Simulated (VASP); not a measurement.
Here is a VASP 6.6.1 calculation.

INCAR

```
SYSTEM = Nb2CS2
PREC = Accurate ; ENCUT = 520
EDIFF = 1E-6 ; ISMEAR = -1
SIGMA = 0.05 ; LREAL = .FALSE.
LASPH = .TRUE. ; NELM = 80
ALGO = Normal ; ISIF = 2
LWAVE = .FALSE. ; LCHARG = .TRUE.
LDIPOL = .TRUE. ; IDIPOL = 3
DIPOL = 0.5 0.5 0.500 ; GGA = CA
LELF = .TRUE. ; LVHAR = .TRUE.
LVACPOTAV = .TRUE.
```

File KPOINTS:

```
regular mesh
0
G
  7 7 1
  0 0 0
```

File POSCAR:

```
Nb2CS2
1.0
    3.2739968944      0.0000000000      0.0000000000
   -1.6369984472      2.8353644825      0.0000000000
    0.0000000000      0.0000000000     28.7510946000
S Nb C
4 4 2
Direct
    0.0000000000      0.0000000000      0.2608596335
    0.3333333333      0.6666666667      0.4439053461
    0.6666666666      0.3333333333      0.5560946539
    0.0000000000      0.0000000000      0.7391403665
    0.3333333333      0.6666666667      0.3163638173
    0.0000000000      0.0000000000      0.3884011623
    0.0000000000      0.0000000000      0.6115988377
    0.6666666666      0.3333333333      0.6836361827
    0.6666666667      0.3333333333      0.3523824898
    0.3333333333      0.6666666667      0.6476175102
```

Potentials or basis: VASP PAW LDA potentials, release 64 (S, Nb_sv, C).

Run with:

```bash
$ cat potpaw_LDA.64/S/POTCAR potpaw_LDA.64/Nb_sv/POTCAR potpaw_LDA.64/C/POTCAR > POTCAR
$ mpirun -np 1 vasp_std > vasp.out
```

Q: Predict the work function of the upper face.

A: 6.10 eV.

Q: Estimate the work function of the lower face.

A: 6.10 eV.

Q: Estimate the largest force.

A: 3.313 eV/Å.

Forces in eV/Å, atoms in the order of the input:
```
S    0.000  0.000 -0.495
S    0.000  0.000  0.569
S    0.000  0.000 -0.569
S    0.000  0.000  0.495
Nb   0.000  0.000 -3.290
Nb   0.000  0.000  3.313
Nb   0.000  0.000 -3.313
Nb   0.000  0.000  3.290
C    0.000  0.000 -0.021
C    0.000  0.000  0.021
```

Timing: the VASP run behind this took 2.3 min of wall time on one MPI rank of AMD EPYC 9R45 (Zen 5). The host was shared with other jobs.
